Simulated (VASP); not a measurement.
# TeRh (P6_3/mmc) in VASP: a series of runs

TeRh is run at these levels: r2SCAN; tasks: single point.

Program: VASP 6.6.1. These are calculated values, not measurements. Logs are shortened: lines on timing, memory, paths and dates and some standing lists are left out, and cuts for length are marked.

## (1) The cell of the first run

It takes space group P6_3/mmc (No. 194, hexagonal). The conventional cell has a = 3.790 Å, b = 3.790 Å, c = 5.377 Å, α = 90.00°, β = 90.00°, γ = 120.00°. Within 3.5 Å of Te (site symmetry -6m2) lie 6 Rh at 2.57 Å and 6 Te at 3.47 Å. Within 3.4 Å of Rh (site symmetry -3m) lie 6 Te at 2.57 Å and 2 Rh at 2.69 Å.

## (2) Single point, r2SCAN (strain -0.050 along x and y, -0.050 along z)

File POSCAR:

```
TeRh
1.0
    3.7904994401      0.0000000000      0.0000000000
   -1.8952497200      3.2826688081      0.0000000000
    0.0000000000      0.0000000000      5.3770000000
Te Rh
2 2
Direct
    0.3333333333      0.6666666667      0.2500000000
    0.6666666667      0.3333333333      0.7500000000
    0.0000000000      0.0000000000      0.0000000000
    0.0000000000      0.0000000000      0.5000000000
```

File INCAR.step1:

```
PREC = Accurate ; ENCUT = 520
ISMEAR = 0 ; SIGMA = 0.15
LREAL = False ; LASPH = True
NELM = 60 ; NBANDS = 29
GGA = PE ; ALGO = Normal
EDIFF = 1E-4 ; LWAVE = True
LCHARG = False
```

File INCAR.step2:

```
PREC = Accurate ; ENCUT = 520
EDIFF = 1E-7 ; ISMEAR = 0
SIGMA = 0.15 ; LREAL = False
LASPH = True ; NELM = 60
ALGO = Normal ; ISIF = 2
LWAVE = False ; LCHARG = False
METAGGA = R2SCAN ; LMIXTAU = True
NBANDS = 29 ; ISTART = 1
```

File KPOINTS:

```
regular mesh
0
Gamma
  12 12 8
```

Potentials or basis: VASP PAW PBE potentials, release 64 (Te, Rh_pv).

Launch:

```bash
$ cat potpaw_PBE.64/Te/POTCAR potpaw_PBE.64/Rh_pv/POTCAR > POTCAR
$ cp INCAR.step1 INCAR
$ mpirun -np 1 vasp_std > vasp.out
$ cp INCAR.step2 INCAR
$ mpirun -np 1 vasp_std > vasp.out
```

OUTCAR:

```text
PREC = Accurate
   ENCUT = 520
   EDIFF = 1E-7
   ISMEAR = 0
   LREAL = False
   LASPH = True
   NELM = 60
   ISIF = 2
   METAGGA = R2SCAN
   ISTART = 1

 ion  position               nearest neighbor table
   1  0.333  0.667  0.250-   3 2.57   4 2.57   3 2.57   4 2.57   3 2.57   4 2.57   2 3.47   2 3.47
                             2 3.47   2 3.47   2 3.47   2 3.47
   2  0.667  0.333  0.750-   3 2.57   4 2.57   3 2.57   4 2.57   3 2.57   4 2.57   1 3.47   1 3.47
                             1 3.47   1 3.47   1 3.47   1 3.47
   3  0.000  0.000  0.000-   1 2.57   2 2.57   1 2.57   2 2.57   2 2.57   1 2.57   4 2.69   4 2.69

   4  0.000  0.000  0.500-   1 2.57   2 2.57   1 2.57   2 2.57   2 2.57   1 2.57   3 2.69   3 2.69

  LATTYP: Found a hexagonal cell.
 ALAT       =     3.7904994401
 C/A-ratio  =     1.4185465755

  Lattice vectors:

 A1 = (   3.7904994401,   0.0000000000,   0.0000000000)
 A2 = (  -1.8952497200,   3.2826688081,   0.0000000000)
 A3 = (   0.0000000000,   0.0000000000,   5.3770000000)

Analysis of symmetry for initial positions (statically):
=====================================================================
 Subroutine PRICEL returns:
 Original cell was already a primitive cell.

 Routine SETGRP: Setting up the symmetry group for a
 hexagonal supercell.

 Subroutine GETGRP returns: Found 24 space group operations
 (whereof 12 operations were pure point group operations)
 out of a pool of 24 trial point group operations.

The static configuration has the point symmetry D_3d.
 The point group associated with its full space group is D_6h.

Analysis of symmetry for dynamics (positions and initial velocities):
=====================================================================
 Subroutine PRICEL returns:
 Original cell was already a primitive cell.

 Routine SETGRP: Setting up the symmetry group for a
 hexagonal supercell.

 Subroutine GETGRP returns: Found 24 space group operations
 (whereof 12 operations were pure point group operations)
 out of a pool of 24 trial point group operations.

The dynamic configuration has the point symmetry D_3d.
 The point group associated with its full space group is D_6h.

 Subroutine INISYM returns: Found 24 space group operations
 (whereof 12 operations are pure point group operations),
 and found     1 'primitive' translations

[... 90 lines left out ...]
   ISTART =      1    job   : 0-new  1-cont  2-samecut
   ICHARG =      0    charge: 1-file 2-atom 10-const
   ISPIN  =      1    spin polarized calculation?
   LNONCOLLINEAR =      F non collinear calculations
   LSORBIT =      F    spin-orbit coupling
   LASPH  =      T    aspherical Exc in radial PAW
   ENCUT  =  520.0 eV  38.22 Ry    6.18 a.u.   7.05  7.05 10.00*2*pi/ulx,y,z
   NELM   =     60;   NELMIN=  2; NELMDL=  0     # of ELM steps
   EDIFF  = 0.1E-06   stopping-criterion for ELM
   LREAL  =      F    real-space projection
   EDIFFG = 0.1E-05   stopping-criterion for IOM
   NSW    =      0    number of steps for IOM
   IBRION =     -1    ionic relax: 0-MD 1-quasi-New 2-CG
   NFREE  =      0    steps in history (QN), initial steepest desc. (CG)
   ISIF   =      2    stress and relaxation
   ISYM   =      2    0-nonsym 1-usesym 2-fastsym
   POTIM  = 0.5000    time-step for ionic-motion
   TEBEG  =    0.0;   TEEND  =   0.0 temperature during run
   PSTRESS=    0.0 pullay stress
   NELECT =      42.0000    total number of electrons
   NUPDOWN=      -1.0000    fix difference up-down
   EMIN   =  10.00;   EMAX   =-10.00  energy-range for DOS
   EFERMI =   0.00;   METHOD = LEGACY
   ISMEAR =     0;   SIGMA  =   0.15  broadening in eV -4-tet -1-fermi 0-gaus
   EFERMI_NEDOS =   21; number of points for ismear=-14 and -15
   IALGO  =     38    algorithm
   IMIX   =      4    mixing-type and parameters
     AMIX     =   0.40;   BMIX     =  1.00
     AMIX_MAG =   1.60;   BMIX_MAG =  1.00
  volume/ion in A,a.u.               =      16.73       112.88
  Fermi-wavevector in a.u.,A,eV,Ry     =   1.401748  2.648920 26.734070  1.964899
  Thomas-Fermi vector in A             =   2.524579
   LORBIT       =      0    0 simple, 1 ext, 2 COOP (PROOUT), +10 PAW based schemes
   METAGGA = R2SCAN    functional components
   LHFCALC =     F    Hartree Fock is set to
   AEXX    =    0.0000 exact exchange contribution
   IVDW    =     0    specifies the selected vdW correction
   LEPSILON=     F    determine dielectric tensor
   LRPA    =     F    only Hartree local field effects (RPA)
 non-spin polarized calculation
 Gauss-broadening in eV      SIGMA  =   0.15
  energy-cutoff  :      520.00
  volume of cell :       66.91
 maximum number of plane-waves:      1820
   NGX = 15   NGY = 15   NGZ = 19

 number of electron      41.9999996 magnetization

 Free energy of the ion-electron system (eV)
  ---------------------------------------------------
  ext. energy  EPLUGINS =         0.00000000
  ---------------------------------------------------
  free energy    TOTEN  =       -99.22142997 eV

  energy without entropy =      -99.20312003  energy(sigma->0) =      -99.21227500

 E-fermi :  13.4268     XC(G=0): -13.3348

 val. band max:       13.4252559677   @ k =   0.5000   0.0000   0.0000
 cond. band min:      13.4509932828   @ k =   0.1667   0.1667   0.3750
 fundamental gap:      0.0257373151
 Fermi energy:        13.4268146434

 k-point     1 :       0.0000    0.0000    0.0000
  band No.  band energies     occupation
      1     -35.3020      2.00000
      2     -35.0345      2.00000
      3     -35.0344      2.00000
      4     -34.9840      2.00000
      5     -34.9840      2.00000
      6     -34.8467      2.00000
[... 757 lines left out ...]
     28      20.8877      0.00000
     29      22.2948      0.00000

 [... further k-points ...]
[... 5 lines left out ...]
  --------------------------------------------------------------------------------------
  -------------------------------------------------------------------------------------
  Total       15.5750499     15.5750499     16.0137870      0.0000000      0.0000000     -0.0000000
  in kB      372.9722211    372.9722211    383.4785598      0.0000000      0.0000000     -0.0000000
  external PRESSURE =     376.4743340 kB  Pullay stress =       0.0000000 kB

 VOLUME and BASIS-vectors are now :
 -----------------------------------------------------------------------------
  energy-cutoff  :      520.00
  volume of cell :       66.91
      direct lattice vectors                 reciprocal lattice vectors
     3.790499440  0.000000000  0.000000000     0.263817477  0.152315092  0.000000000
    -1.895249720  3.282668808  0.000000000     0.000000000  0.304630183  0.000000000
     0.000000000  0.000000000  5.377000000     0.000000000  0.000000000  0.185977311

 POSITION                                       TOTAL-FORCE (eV/Angst)
 -----------------------------------------------------------------------------------
     -0.00000      2.18845      1.34425         0.000000      0.000000      0.000000
      1.89525      1.09422      4.03275         0.000000      0.000000      0.000000
      0.00000      0.00000      0.00000        -0.000000     -0.000000      0.000000
      0.00000      0.00000      2.68850        -0.000000     -0.000000      0.000000
 -----------------------------------------------------------------------------------
    total drift:                               -0.000000      0.000000     -0.000000

  FREE ENERGIE OF THE ION-ELECTRON SYSTEM (eV)
  ---------------------------------------------------
  free  energy   TOTEN  =       -99.2214299717 eV

  energy  without entropy=      -99.2031200300  energy(sigma->0) =      -99.21227500
```

OSZICAR.step1:

```text
N       E                     dE             d eps       ncg     rms          rms(c)
DAV:   1     0.403045217684E+03    0.40305E+03   -0.23457E+04  5942   0.144E+03
DAV:   2    -0.582446263508E+01   -0.40887E+03   -0.39822E+03  5946   0.411E+02
DAV:   3    -0.206068329690E+02   -0.14782E+02   -0.14565E+02  6524   0.794E+01
DAV:   4    -0.208100913383E+02   -0.20326E+00   -0.20298E+00  6160   0.920E+00
DAV:   5    -0.208140866389E+02   -0.39953E-02   -0.39951E-02  6223   0.134E+00    0.209E+01
DAV:   6    -0.206227427410E+02    0.19134E+00   -0.14264E-01  6078   0.311E+00    0.118E+01
DAV:   7    -0.205518325588E+02    0.70910E-01   -0.13073E-01  5678   0.208E+00    0.951E-01
DAV:   8    -0.205488778996E+02    0.29547E-02   -0.19465E-02  6030   0.109E+00    0.648E-01
DAV:   9    -0.205487806867E+02    0.97213E-04   -0.79305E-04  6273   0.160E-01
   1 F= -.20548781E+02 E0= -.20538385E+02  d E =-.207907E-01
```

Run time: 9.8 min. Hardware: 1 thread of Intel Xeon Platinum 8488C (Sapphire Rapids), shared host; peak memory 0.29 GiB.

What came out:

```yaml
Free_energy: -99.2214 eV
Pressure: 37.6 GPa
Band_gap_on_the_k_mesh: zero (bands 21 and 22 overlap by 3.78 eV)
```

Levels at points of the mesh, in eV from the Fermi level:
| k point | band 18 | band 19 | band 20 | band 21 | band 22 | band 23 | band 24 | band 25 |
| --- | --- | --- | --- | --- | --- | --- | --- | --- |
| (0.00, 0.00, 0.00) | -2.04 | -1.28 | -1.28 | 0.48 | 0.97 | 2.46 | 3.79 | 3.79 |
| (0.50, 0.00, 0.00) | -2.93 | -2.47 | -2.01 | -2.00 | 0.00 | 2.37 | 4.09 | 4.51 |
| (0.00, 0.00, 0.50) | -3.69 | -1.60 | -1.60 | 2.06 | 2.06 | 2.06 | 2.06 | 5.13 |
| (0.50, 0.00, 0.50) | -2.99 | -2.73 | -2.73 | 0.06 | 0.06 | 2.13 | 2.13 | 4.01 |

Caveat: the cell differs from its parent crystal (strain -0.050 along x and y, -0.050 along z); the cell stands under pressure; the PAW data sets were made with another functional, which shifts forces and pressure a little; spin-orbit coupling is left out, which moves the levels of the heavy elements.

## (3) Single point, r2SCAN (strain -0.050 along x and y, -0.025 along z)

POSCAR, as its differences from that of step 2:

```diff
@@ -4,3 +4,3 @@
    -1.8952497200      3.2826688081      0.0000000000
-    0.0000000000      0.0000000000      5.3770000000
+    0.0000000000      0.0000000000      5.5185000000
 Te Rh
```

File INCAR.step1:

```
  PREC = Accurate
  ENCUT = 520
  ISMEAR = 0
  SIGMA = 0.15
  LREAL = False
  LASPH = True
  NELM = 60
  NBANDS = 29
  GGA = PE
  ALGO = Normal
  EDIFF = 1E-4
  LWAVE = True
  LCHARG = False
```

File INCAR.step2:

```
  PREC = Accurate
  ENCUT = 520
  EDIFF = 1E-7
  ISMEAR = 0
  SIGMA = 0.15
  LREAL = False
  LASPH = True
  NELM = 60
  ALGO = Normal
  ISIF = 2
  LWAVE = False
  LCHARG = False
  METAGGA = R2SCAN
  LMIXTAU = True
  NBANDS = 29
  ISTART = 1
```

KPOINTS is that of step 2.

Potentials or basis: VASP PAW PBE potentials, release 64 (Te, Rh_pv).

Launch:

```bash
$ cat potpaw_PBE.64/Te/POTCAR potpaw_PBE.64/Rh_pv/POTCAR > POTCAR
$ cp INCAR.step1 INCAR
$ mpirun -np 1 vasp_std > vasp.out
$ cp INCAR.step2 INCAR
$ mpirun -np 1 vasp_std > vasp.out
```

Wall time 9.9 min (1 thread of Intel Xeon Platinum 8488C (Sapphire Rapids), shared host); peak memory 0.3 GiB.

Results (log left out):

| Quantity | Value |
| --- | --- |
| Free energy | -99.5850 eV |
| Pressure | 30.1 GPa |
| Band gap on the k mesh | zero (bands 21 and 22 overlap by 3.62 eV) |

Stress tensor (GPa, compression positive):
```
31.09  0.00  0.00
 0.00 31.09  0.00
 0.00  0.00 28.10
```

Levels at points of the mesh, in eV from the Fermi level:
```tsv
k point	band 19	band 20	band 21	band 22	band 23	band 24
(0.00, 0.00, 0.00)	-1.18	-1.18	0.31	0.69	2.72	3.75
(0.50, 0.00, 0.00)	-2.53	-2.01	-1.91	0.03	2.17	3.97
(0.00, 0.00, 0.50)	-1.60	-1.60	2.00	2.00	2.00	2.00
(0.50, 0.00, 0.50)	-2.54	-2.54	0.13	0.13	2.06	2.06
```

Caveat: the cell differs from its parent crystal (strain -0.050 along x and y, -0.025 along z); the cell stands under pressure; the PAW data sets were made with another functional, which shifts forces and pressure a little; spin-orbit coupling is left out, which moves the levels of the heavy elements.

## (4) Single point, r2SCAN (strain -0.050 along x and y, +0.000 along z)

POSCAR, as its differences from that of step 3:

```diff
@@ -4,3 +4,3 @@
    -1.8952497200      3.2826688081      0.0000000000
-    0.0000000000      0.0000000000      5.5185000000
+    0.0000000000      0.0000000000      5.6600000000
 Te Rh
```

File INCAR.step1:

```
SYSTEM = TeRh
PREC = Accurate
ENCUT = 520
ISMEAR = 0
SIGMA = 0.15
LREAL = .FALSE.
LASPH = .TRUE.
NELM = 100
NBANDS = 29
GGA = PE
ALGO = Normal
EDIFF = 1E-4
LWAVE = .TRUE.
LCHARG = .FALSE.
```

File INCAR.step2:

```
SYSTEM = TeRh
PREC = Accurate
ENCUT = 520
EDIFF = 1E-6
ISMEAR = 0
SIGMA = 0.15
LREAL = .FALSE.
LASPH = .TRUE.
NELM = 100
ALGO = Normal
ISIF = 2
LWAVE = .FALSE.
LCHARG = .FALSE.
METAGGA = R2SCAN
LMIXTAU = .TRUE.
NBANDS = 29
ISTART = 1
```

File KPOINTS:

```
regular mesh
0
G
  12 12 8
  0 0 0
```

Launch:

```bash
$ cat potpaw_PBE.64/Te/POTCAR potpaw_PBE.64/Rh_pv/POTCAR > POTCAR
$ cp INCAR.step1 INCAR
$ mpirun -np 1 vasp_std > vasp.out
$ cp INCAR.step2 INCAR
$ mpirun -np 1 vasp_std > vasp.out
```

It took 6.9 min on 1 thread of Intel Xeon Platinum 8488C (Sapphire Rapids), shared host; peak memory 0.3 GiB.

The run converged. Its results:

```
Free energy            : -99.8481 eV
Pressure               : 23.5 GPa
Band gap on the k mesh : zero (bands 21 and 22 overlap by 3.46 eV)
```

Stress tensor (GPa, compression positive):
```
25.33  0.00  0.00
 0.00 25.33  0.00
 0.00  0.00 19.97
```

Levels at points of the mesh, in eV from the Fermi level:
| k point | band 19 | band 20 | band 21 | band 22 | band 23 | band 24 |
| --- | --- | --- | --- | --- | --- | --- |
| (0.00, 0.00, 0.00) | -1.07 | -1.07 | 0.13 | 0.45 | 2.97 | 3.70 |
| (0.50, 0.00, 0.00) | -2.55 | -1.99 | -1.79 | 0.07 | 1.99 | 3.86 |
| (0.00, 0.00, 0.50) | -1.59 | -1.59 | 1.95 | 1.95 | 1.95 | 1.95 |
| (0.50, 0.00, 0.50) | -2.34 | -2.34 | 0.21 | 0.21 | 2.00 | 2.00 |

Caveat: the cell differs from its parent crystal (strain -0.050 along x and y, +0.000 along z); the stress differs along the axes, from 20 to 25 GPa; the PAW data sets were made with another functional, which shifts forces and pressure a little; spin-orbit coupling is left out, which moves the levels of the heavy elements.

## (5) Summary

```csv
cell,gap on the mesh (eV),pressure (GPa)
"a = 3.790, b = 3.790, c = 5.377 Å, angles 90.0, 90.0, 120.0°, 4 atoms",none,37.6
"a = 3.790, b = 3.790, c = 5.519 Å, angles 90.0, 90.0, 120.0°, 4 atoms",none,30.1
"a = 3.790, b = 3.790, c = 5.660 Å, angles 90.0, 90.0, 120.0°, 4 atoms",none,23.5
```

Alike in all rows: task single point; level r2SCAN; potentials or basis VASP PAW PBE potentials, release 64 (Te, Rh_pv); no spin polarisation; k mesh 12 × 12 × 8; cutoff (eV) 520; smearing gaussian 0.15 eV.

Caveats: the PAW data sets were made with another functional, which shifts forces and pressure a little; spin-orbit coupling is left out, which moves the levels of the heavy elements; the cell stands under pressure (at least some runs); the stress differs along the axes, from 20 to 25 GPa (at least some runs).

Absolute energies hang on the potentials; compare differences alone.

The gap in the log of VASP goes by the Fermi energy; the results here count the filled bands.